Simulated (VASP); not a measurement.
# VCr3 (Fm-3m) in VASP: a series of runs

Runs on VCr3. Level: PBEsol. Tasks: single point.

Program: VASP 6.6.1. These are calculated values, not measurements. Logs are shortened: lines on timing, memory, paths and dates and some standing lists are left out, and cuts for length are marked.

### Step 1. The cell of the first run

Symmetry: Fm-3m, No. 225, cubic system. Conventional cell: a = 5.648 Å, b = 5.648 Å, c = 5.648 Å, α = 90.00°, β = 90.00°, γ = 90.00°. V (site symmetry m-3m) has 14 Cr at 2.45 to 2.82 Å within 3.2 Å. Within 3.2 Å of Cr (site symmetry -43m) lie 10 Cr at 2.45 to 2.82 Å and 4 V at 2.45 Å. Cr (site symmetry m-3m) has 8 Cr at 2.45 Å and 6 V at 2.82 Å within 3.2 Å.

### Step 2. Single point, PBEsol, collinear spin, ferrimagnetic start

Input file INCAR:

```
PREC = Accurate
ENCUT = 520
EDIFF = 1E-6
ISMEAR = -1
SIGMA = 0.1
LREAL = F
LASPH = T
NELM = 150
ALGO = Normal
ISIF = 2
LWAVE = F
LCHARG = T
ISPIN = 2
MAGMOM = 2 -3.9 3.9 -3.9
LORBIT = 11
LMAXMIX = 4
GGA = PS
LELF = T
LVHAR = T
NBANDS = 36
```

Input file KPOINTS:

```
Automatic mesh
0
Gamma
  7 7 7
```

Input file POSCAR:

```
VCr3
1.0
    0.0000000000      2.8239509330      2.8239509330
    2.8239509330      0.0000000000      2.8239509330
    2.8239509330      2.8239509330      0.0000000000
V Cr
1 3
Direct
    0.5000000000      0.5000000000      0.5000000000
    0.7500000000      0.7500000000      0.7500000000
    0.2500000000      0.2500000000      0.2500000000
    0.0000000000      0.0000000000      0.0000000000
```

Potentials or basis: VASP PAW PBE potentials, release 64 (V_sv, Cr_pv).

On the command line:

```sh
$ cat potpaw_PBE.64/V_sv/POTCAR potpaw_PBE.64/Cr_pv/POTCAR > POTCAR
$ mpirun -np 1 vasp_std > vasp.out
```

OUTCAR:

```text
PREC = Accurate
   ENCUT = 520
   EDIFF = 1E-6
   ISMEAR = -1
   LREAL = F
   LASPH = T
   NELM = 150
   ISIF = 2
   ISPIN = 2
   LORBIT = 11
   GGA = PS

 ion  position               nearest neighbor table
   1  0.500  0.500  0.500-   2 2.45   3 2.45   3 2.45   3 2.45   3 2.45   2 2.45   2 2.45   2 2.45
                             4 2.82   4 2.82   4 2.82   4 2.82   4 2.82   4 2.82
   2  0.750  0.750  0.750-   1 2.45   4 2.45   1 2.45   1 2.45   1 2.45   4 2.45   4 2.45   4 2.45
                             3 2.82   3 2.82   3 2.82   3 2.82   3 2.82   3 2.82
   3  0.250  0.250  0.250-   1 2.45   4 2.45   4 2.45   4 2.45   4 2.45   1 2.45   1 2.45   1 2.45
                             2 2.82   2 2.82   2 2.82   2 2.82   2 2.82   2 2.82
   4  0.000  0.000  0.000-   2 2.45   3 2.45   2 2.45   2 2.45   2 2.45   3 2.45   3 2.45   3 2.45
                             1 2.82   1 2.82   1 2.82   1 2.82   1 2.82   1 2.82

  LATTYP: Found a face centered cubic cell.
 ALAT       =     5.6479018660

  Lattice vectors:

 A1 = (   0.0000000000,   2.8239509330,   2.8239509330)
 A2 = (   2.8239509330,   0.0000000000,   2.8239509330)
 A3 = (   2.8239509330,   2.8239509330,   0.0000000000)

Analysis of symmetry for initial positions (statically):
=====================================================================
 Subroutine PRICEL returns:
 Original cell was already a primitive cell.

 Routine SETGRP: Setting up the symmetry group for a
 face centered cubic supercell.

 Subroutine GETGRP returns: Found 48 space group operations
 (whereof 48 operations were pure point group operations)
 out of a pool of 48 trial point group operations.

The static configuration has the point symmetry O_h .

Analysis of symmetry for dynamics (positions and initial velocities):
=====================================================================
 Subroutine PRICEL returns:
 Original cell was already a primitive cell.

 Routine SETGRP: Setting up the symmetry group for a
 face centered cubic supercell.

 Subroutine GETGRP returns: Found 48 space group operations
 (whereof 48 operations were pure point group operations)
 out of a pool of 48 trial point group operations.

The dynamic configuration has the point symmetry O_h .

Analysis of structural, dynamic, and magnetic symmetry:
=====================================================================
 Subroutine PRICEL returns:
 Original cell was already a primitive cell.

 Routine SETGRP: Setting up the symmetry group for a
 face centered cubic supercell.

 Subroutine GETGRP returns: Found 24 space group operations
 (whereof 24 operations were pure point group operations)
 out of a pool of 48 trial point group operations.

The overall configuration has the point symmetry T_d .

 Subroutine INISYM returns: Found 24 space group operations
 (whereof 24 operations are pure point group operations),
 and found     1 'primitive' translations

----------------------------------------------------------------------------------------

                                     Primitive cell

  volume of cell :      45.0403

  direct lattice vectors                    reciprocal lattice vectors
     0.000000000  2.823950933  2.823950933    -0.177056901  0.177056901  0.177056901
     2.823950933  0.000000000  2.823950933     0.177056901 -0.177056901  0.177056901
     2.823950933  2.823950933  0.000000000     0.177056901  0.177056901 -0.177056901

  length of vectors
     3.993669709  3.993669709  3.993669709     0.306671548  0.306671548  0.306671548

  position of ions in fractional coordinates (direct lattice)
     0.500000000  0.500000000  0.500000000
     0.750000000  0.750000000  0.750000000
     0.250000000  0.250000000  0.250000000
     0.000000000  0.000000000  0.000000000

  ion indices of the primitive-cell ions
   primitive index   ion index
                 1           1
                 2           2
                 3           3
                 4           4

----------------------------------------------------------------------------------------

 KPOINTS: Automatic mesh

Automatic generation of k-mesh.
 Grid dimensions read from file:
 generate k-points for:    7    7    7

 Generating k-lattice:

  Cartesian coordinates                     Fractional coordinates (reciprocal lattice)
    -0.025293843  0.025293843  0.025293843     0.142857143  0.000000000  0.000000000
     0.025293843 -0.025293843  0.025293843     0.000000000  0.142857143  0.000000000
     0.025293843  0.025293843 -0.025293843     0.000000000  0.000000000  0.142857143

  Length of vectors
     0.043810221  0.043810221  0.043810221

  Shift w.r.t. Gamma in fractional coordinates (k-lattice)
     0.000000000  0.000000000  0.000000000

 Subroutine IBZKPT returns following result:
 ===========================================

 Found     20 irreducible k-points:

 Following reciprocal coordinates:
            Coordinates               Weight
  0.000000  0.000000  0.000000      1.000000
  0.142857  0.000000  0.000000      8.000000
  0.285714  0.000000  0.000000      8.000000
  0.428571  0.000000  0.000000      8.000000
  0.142857  0.142857  0.000000      6.000000
  0.285714  0.142857  0.000000     24.000000
[... 12 lines left out ...]
 -0.428571  0.428571  0.142857     24.000000
 -0.285714  0.428571  0.142857     24.000000
   k-points           NKPTS =     20   k-points in BZ     NKDIM =     20   number of bands    NBANDS=     36
   number of dos      NEDOS =    301   number of ions     NIONS =      4
   total plane-waves  NPLWV =  27000
   dimension x,y,z NGX =    30 NGY =   30 NGZ =   30
   dimension x,y,z NGXF=    60 NGYF=   60 NGZF=   60
   ions per type =               1   3
   NGX,Y,Z   is equivalent  to a cutoff of  12.49, 12.49, 12.49 a.u.
   NGXF,Y,Z  is equivalent  to a cutoff of  24.98, 24.98, 24.98 a.u.
 SYSTEM =  unknown system
   PREC   = accura    normal or accurate (medium, high low for compatibility)
   ISTART =      0    job   : 0-new  1-cont  2-samecut
   ICHARG =      2    charge: 1-file 2-atom 10-const
   ISPIN  =      2    spin polarized calculation?
   LNONCOLLINEAR =      F non collinear calculations
   LSORBIT =      F    spin-orbit coupling
   LASPH  =      T    aspherical Exc in radial PAW
   ENCUT  =  520.0 eV  38.22 Ry    6.18 a.u.   7.43  7.43  7.43*2*pi/ulx,y,z
   NELM   =    150;   NELMIN=  2; NELMDL= -5     # of ELM steps
   EDIFF  = 0.1E-05   stopping-criterion for ELM
   LREAL  =      F    real-space projection
   EDIFFG = 0.1E-04   stopping-criterion for IOM
   NSW    =      0    number of steps for IOM
   IBRION =     -1    ionic relax: 0-MD 1-quasi-New 2-CG
   NFREE  =      0    steps in history (QN), initial steepest desc. (CG)
   ISIF   =      2    stress and relaxation
   ISYM   =      2    0-nonsym 1-usesym 2-fastsym
   POTIM  = 0.5000    time-step for ionic-motion
   TEBEG  =    0.0;   TEEND  =   0.0 temperature during run
   PSTRESS=    0.0 pullay stress
   NELECT =      49.0000    total number of electrons
   NUPDOWN=      -1.0000    fix difference up-down
   EMIN   =  10.00;   EMAX   =-10.00  energy-range for DOS
   EFERMI =   0.00;   METHOD = LEGACY
   ISMEAR =    -1;   SIGMA  =   0.10  broadening in eV -4-tet -1-fermi 0-gaus
   EFERMI_NEDOS =   21; number of points for ismear=-14 and -15
   IALGO  =     38    algorithm
   IMIX   =      4    mixing-type and parameters
     AMIX     =   0.40;   BMIX     =  1.00
     AMIX_MAG =   1.60;   BMIX_MAG =  1.00
  volume/ion in A,a.u.               =      11.26        75.99
  Fermi-wavevector in a.u.,A,eV,Ry     =   1.683732  3.181793 38.571898  2.834954
  Thomas-Fermi vector in A             =   2.766881
   LORBIT       =     11    0 simple, 1 ext, 2 COOP (PROOUT), +10 PAW based schemes
   GGA     = PS    functional components
   LHFCALC =     F    Hartree Fock is set to
   AEXX    =    0.0000 exact exchange contribution
   IVDW    =     0    specifies the selected vdW correction
   LEPSILON=     F    determine dielectric tensor
   LRPA    =     F    only Hartree local field effects (RPA)
 spin polarized calculation
  energy-cutoff  :      520.00
  volume of cell :       45.04
 maximum number of plane-waves:      1243
 NGX is ok and might be reduce to    30
   NGX = 15   NGY = 15   NGZ = 15

 number of electron      49.0000000 magnetization      -1.9000000

 number of electron      49.0000032 magnetization       0.0000228

 Free energy of the ion-electron system (eV)
  ---------------------------------------------------
  ext. energy  EPLUGINS =         0.00000000
  ---------------------------------------------------
  free energy    TOTEN  =       -40.64472595 eV

  energy without entropy =      -40.56254121  energy(sigma->0) =      -40.60363358

 E-fermi :  11.2935     XC(G=0): -14.0089

 val. band max:       11.2310735439   @ k =  -0.4286   0.4286   0.1429
 cond. band min:      11.3465250958   @ k =  -0.2857   0.1429   0.0000
 fundamental gap:      0.1154515518
 Fermi energy:        11.2934501796

 spin component 1

 k-point     1 :       0.0000    0.0000    0.0000
  band No.  band energies     occupation
      1     -52.2138      1.00000
      2     -31.6408      1.00000
      3     -31.6408      1.00000
      4     -31.6408      1.00000
      5     -31.4173      1.00000
      6     -31.4173      1.00000
[... 769 lines left out ...]
     35      14.7285      0.00000
     36      15.0397      0.00000
 Fermi energy:        11.2934501796

 spin component 2

 k-point     1 :       0.0000    0.0000    0.0000
  band No.  band energies     occupation
      1     -52.2139      1.00000
      2     -31.6407      1.00000
      3     -31.6407      1.00000
      4     -31.6407      1.00000
      5     -31.4172      1.00000
      6     -31.4172      1.00000
[... 769 lines left out ...]
     35      14.7285      0.00000
     36      15.0396      0.00000

------------------------ aborting loop because EDIFF is reached ----------------------------------------

  FORCE on cell =-STRESS in cart. coord.  units (eV):
  Direction    XX          YY          ZZ          XY          YZ          ZX
  --------------------------------------------------------------------------------------
  -------------------------------------------------------------------------------------
  Total        1.6710872      1.6710872      1.6710872      0.0000000     -0.0000000      0.0000000
  in kB       59.4440312     59.4440312     59.4440312      0.0000000     -0.0000000      0.0000000
  external PRESSURE =      59.4440312 kB  Pullay stress =       0.0000000 kB

 VOLUME and BASIS-vectors are now :
 -----------------------------------------------------------------------------
  energy-cutoff  :      520.00
  volume of cell :       45.04
      direct lattice vectors                 reciprocal lattice vectors
     0.000000000  2.823950933  2.823950933    -0.177056901  0.177056901  0.177056901
     2.823950933  0.000000000  2.823950933     0.177056901 -0.177056901  0.177056901
     2.823950933  2.823950933  0.000000000     0.177056901  0.177056901 -0.177056901

 POSITION                                       TOTAL-FORCE (eV/Angst)
 -----------------------------------------------------------------------------------
      2.82395      2.82395      2.82395        -0.000000     -0.000000     -0.000000
      4.23593      4.23593      4.23593        -0.000000     -0.000000      0.000000
      1.41198      1.41198      1.41198         0.000000      0.000000      0.000000
      0.00000      0.00000      0.00000        -0.000000     -0.000000     -0.000000
 -----------------------------------------------------------------------------------
    total drift:                               -0.000000     -0.000000     -0.000000

  FREE ENERGIE OF THE ION-ELECTRON SYSTEM (eV)
  ---------------------------------------------------
  free  energy   TOTEN  =       -40.6447259488 eV

  energy  without entropy=      -40.5625412073  energy(sigma->0) =      -40.60363358

 total charge

# of ion       s       p       d       tot
------------------------------------------
    1        2.376   6.299   3.202  11.877
    2        0.448   6.418   4.304  11.169
    3        0.448   6.418   4.304  11.169
    4        0.451   6.439   4.248  11.138
--------------------------------------------------
tot          3.722  25.573  16.057  45.353

 magnetization (x)

# of ion       s       p       d       tot
------------------------------------------
    1       -0.000  -0.000  -0.000  -0.000
    2        0.000   0.000   0.000   0.000
    3        0.000   0.000   0.000   0.000
    4       -0.000  -0.000  -0.000  -0.000
--------------------------------------------------
tot          0.000   0.000   0.000   0.000
```

Run time: 2.7 min. Hardware: 1 thread of Oxide Virtual Turin-like, shared host; peak memory 0.17 GiB.

What came out:

```yaml
Free_energy: -40.6447 eV
Pressure: 5.9 GPa
Net_moment: 0.00 μB per cell
Valence_electrons_inside_the_program's_atomic_spheres: V 11.88; Cr 11.17, 11.14
```

Caveat: the starting moments collapsed, and a magnetic state may lie lower; the PAW data sets were made with another functional, which shifts forces and pressure a little.

### Step 3. Single point, PBEsol, collinear spin, ferrimagnetic start

This run uses another cell than the first one, of 11.73 Å³/atom, 1.042 times its volume.

Input file INCAR:

```
SYSTEM = VCr3
ALGO     = Normal         ! electronic algorithm
EDIFF    = 1E-7           ! SCF threshold, eV
ENCUT    = 520            ! plane-wave cutoff, eV
GGA      = PS             ! functional
ISIF     = 2              ! what is computed and relaxed
ISMEAR   = -1             ! smearing method
ISPIN    = 2              ! spin polarisation
LASPH    = .TRUE.         ! aspherical terms in the spheres
LCHARG   = .FALSE.        ! write CHGCAR
LMAXMIX  = 4              ! l up to which the mixer works
LORBIT   = 11             ! projections on sites
LREAL    = .FALSE.        ! projectors in reciprocal space
LWAVE    = .FALSE.        ! write WAVECAR
MAGMOM   = 2 -3.9 3.9 -3.9 ! initial moments
NBANDS   = 36             ! bands
NELM     = 150            ! most SCF steps
PREC     = Accurate       ! precision mode
SIGMA    = 0.1            ! smearing width, eV
```

Input file KPOINTS:

```
k-points
0
G
  7 7 7
  0 0 0
```

Input file POSCAR:

```
VCr3
1.0
    0.0000000000      2.8626400000      2.8626400000
    2.8626400000      0.0000000000      2.8626400000
    2.8626400000      2.8626400000      0.0000000000
V Cr
1 3
Direct
    0.5000000000      0.5000000000      0.5000000000
    0.7500000000      0.7500000000      0.7500000000
    0.2500000000      0.2500000000      0.2500000000
    0.0000000000      0.0000000000      0.0000000000
```

Potentials or basis: VASP PAW PBE potentials, release 64 (V_sv, Cr_pv).

On the command line:

```sh
$ cat potpaw_PBE.64/V_sv/POTCAR potpaw_PBE.64/Cr_pv/POTCAR > POTCAR
$ mpirun -np 1 vasp_std > vasp.out
```

OUTCAR:

```text
SYSTEM = VCr3
   EDIFF = 1E-7
   ENCUT = 520
   GGA = PS
   ISIF = 2
   ISMEAR = -1
   ISPIN = 2
   LASPH = .TRUE.
   LORBIT = 11
   LREAL = .FALSE.
   NELM = 150
   PREC = Accurate

 ion  position               nearest neighbor table
   1  0.500  0.500  0.500-   2 2.48   3 2.48   3 2.48   3 2.48   3 2.48   2 2.48   2 2.48   2 2.48
                             4 2.86   4 2.86   4 2.86   4 2.86   4 2.86   4 2.86
   2  0.750  0.750  0.750-   1 2.48   4 2.48   1 2.48   1 2.48   1 2.48   4 2.48   4 2.48   4 2.48
                             3 2.86   3 2.86   3 2.86   3 2.86   3 2.86   3 2.86
   3  0.250  0.250  0.250-   1 2.48   4 2.48   4 2.48   4 2.48   4 2.48   1 2.48   1 2.48   1 2.48
                             2 2.86   2 2.86   2 2.86   2 2.86   2 2.86   2 2.86
   4  0.000  0.000  0.000-   2 2.48   3 2.48   2 2.48   2 2.48   2 2.48   3 2.48   3 2.48   3 2.48
                             1 2.86   1 2.86   1 2.86   1 2.86   1 2.86   1 2.86

  LATTYP: Found a face centered cubic cell.
 ALAT       =     5.7252800000

  Lattice vectors:

 A1 = (   0.0000000000,   2.8626400000,   2.8626400000)
 A2 = (   2.8626400000,   0.0000000000,   2.8626400000)
 A3 = (   2.8626400000,   2.8626400000,   0.0000000000)

Analysis of symmetry for initial positions (statically):
[... 1765 lines left out ...]
  -------------------------------------------------------------------------------------
  Total       -1.4103208     -1.4103208     -1.4103208      0.0000000      0.0000000     -0.0000000
  in kB      -48.1613097    -48.1613097    -48.1613097      0.0000000      0.0000000     -0.0000000
  external PRESSURE =     -48.1613097 kB  Pullay stress =       0.0000000 kB

 VOLUME and BASIS-vectors are now :
 -----------------------------------------------------------------------------
  energy-cutoff  :      520.00
  volume of cell :       46.92
      direct lattice vectors                 reciprocal lattice vectors
     0.000000000  2.862640000  2.862640000    -0.174663947  0.174663947  0.174663947
     2.862640000  0.000000000  2.862640000     0.174663947 -0.174663947  0.174663947
     2.862640000  2.862640000  0.000000000     0.174663947  0.174663947 -0.174663947

 POSITION                                       TOTAL-FORCE (eV/Angst)
 -----------------------------------------------------------------------------------
      2.86264      2.86264      2.86264        -0.000000     -0.000000     -0.000000
      4.29396      4.29396      4.29396         0.000000      0.000000      0.000000
      1.43132      1.43132      1.43132         0.000000     -0.000000      0.000000
      0.00000      0.00000      0.00000        -0.000000     -0.000000     -0.000000
 -----------------------------------------------------------------------------------
    total drift:                                0.000000      0.000000      0.000000

  FREE ENERGIE OF THE ION-ELECTRON SYSTEM (eV)
  ---------------------------------------------------
  free  energy   TOTEN  =       -40.6499592139 eV

  energy  without entropy=      -40.5669988715  energy(sigma->0) =      -40.60847904

 total charge

# of ion       s       p       d       tot
------------------------------------------
    1        2.362   6.280   3.147  11.789
    2        0.433   6.393   4.251  11.077
    3        0.433   6.393   4.251  11.077
    4        0.436   6.413   4.197  11.045
--------------------------------------------------
tot          3.664  25.479  15.845  44.987

 magnetization (x)

# of ion       s       p       d       tot
------------------------------------------
    1       -0.000  -0.000   0.000   0.000
    2        0.000   0.000  -0.000  -0.000
    3        0.000  -0.000  -0.000  -0.000
    4       -0.000   0.000   0.000   0.000
--------------------------------------------------
tot          0.000   0.000  -0.000  -0.000
```

stdout:

```text
POSCAR found type information on POSCAR V Cr
 POSCAR found :  2 types and       4 ions
 scaLAPACK will be used
 -----------------------------------------------------------------------------
|                                                                             |
|                                                                             |
|     You enforced a specific xc type in the INCAR file but a different       |
|     I HOPE YOU KNOW WHAT YOU ARE DOING!                                     |
|                                                                             |
 -----------------------------------------------------------------------------

 LDA part: xc-table for (Slater+PW92), standard interpolation
 POSCAR, INCAR and KPOINTS ok, starting setup
 FFT: planning ... GRIDC
 FFT: planning ... GRID_SOFT
 FFT: planning ... GRID
 WAVECAR not read
 entering main loop
```

Wall time 3.5 min (1 thread of Oxide Virtual Turin-like, shared host); peak memory 0.18 GiB.

Results:

```yaml
Free_energy: -40.6500 eV
Pressure: -4.8 GPa
Net_moment: 0.00 μB per cell
Valence_electrons_inside_the_program's_atomic_spheres: V 11.79; Cr 11.08, 11.04
```

Levels at points of the mesh, in eV from the Fermi level:
Spin up:
```tsv
k point	band 23	band 24	band 25	band 26	band 27	band 28
(0.00, 0.00, 0.00)	-0.46	-0.46	-0.46	1.42	1.42	1.80
```
Spin down:
```
           k point  band 22  band 23  band 24  band 25  band 26  band 27  band 28  band 29
(0.00, 0.00, 0.00)    -1.94    -0.46    -0.46    -0.46     1.42     1.42     1.80     1.80
```

Caveat: the starting moments collapsed, and a magnetic state may lie lower; the PAW data sets were made with another functional, which shifts forces and pressure a little.

(Part 1 of 3 ends here.)
